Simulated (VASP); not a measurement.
Write the native input for VASP 6.6.1 that does the following.

| Property | Result |
| --- | --- |
| Task | single point |
| Functional | PBE |
| Potentials or basis | VASP PAW PBE potentials, release 64 (Ta_pv, P) |
| Cutoff | 520 eV |
| k mesh | 2 × 2 × 3 |
| Occupations | fermi-dirac, width 0.1 eV |
| Spin | no spin polarisation |
| Dipole correction | no |
| Further INCAR settings | ALGO = Fast; EDIFF = 1e-06; NBANDS = 72 |

The structure of Ta7P8 (a cell with a defect) lies in POSCAR:

```
Ta7P8
1.0
    0.0000000000      6.5991400000      0.0000000000
    6.5991400000      0.0000000000      0.0000000000
    1.6497850000      1.6497850000     -5.6429580000
Ta P
7 8
Direct
   -0.0220022414     -0.0200872949      0.0954269020
   -0.1483387010      0.1043733191      0.5859150467
   -0.0159535362      0.4717165238      0.0896047782
    0.3524628692      0.6022549633      0.5881440195
    0.4731782731     -0.0307070816      0.0964788326
    0.4703585471      0.4843646145      0.0914265178
    0.8513219779      0.6041905335      0.5874178046
    0.2792584702      0.2680721641     -0.0895509057
    0.1423588601      0.3872081889      0.4299493280
    0.2684844212      0.7772713237     -0.0935984283
    0.1440834072      0.9008030706      0.4295810814
    0.7602960108      0.2654754736     -0.0730512260
    0.6440502555      0.3906229907      0.4204615735
    0.7733760539      0.7723209164     -0.0759922367
    0.6396882554      0.9015916246      0.4283416605
```

One way to write it, as run:

INCAR

```
SYSTEM = Ta7P8
  ALGO = Fast
  EDIFF = 1E-6
  ENCUT = 520
  GGA = PE
  ISIF = 2
  ISMEAR = -1
  LASPH = .TRUE.
  LCHARG = .FALSE.
  LREAL = .FALSE.
  LWAVE = .FALSE.
  NBANDS = 72
  NELM = 80
  PREC = Accurate
  SIGMA = 0.1
```

KPOINTS

```
k-points
0
G
  2 2 3
  0 0 0
```

Potentials or basis: VASP PAW PBE potentials, release 64 (Ta_pv, P).

Run with:

```sh
$ cat potpaw_PBE.64/Ta_pv/POTCAR potpaw_PBE.64/P/POTCAR > POTCAR
$ mpirun -np 1 vasp_std > vasp.out
```

It gave:

- Pressure: 4.6 GPa
- Largest force: 0.007 eV/Å
- Band gap on the k mesh: none (metal or under the smearing width)

Caveat: the k mesh is coarse (spacing up to 0.50 Å⁻¹), so the values aren't converged.

Wall time 120 s on 1 thread of Intel(R) Xeon(R) 6975P-C (Granite Rapids) (shared host), peak memory 0.38 GiB.
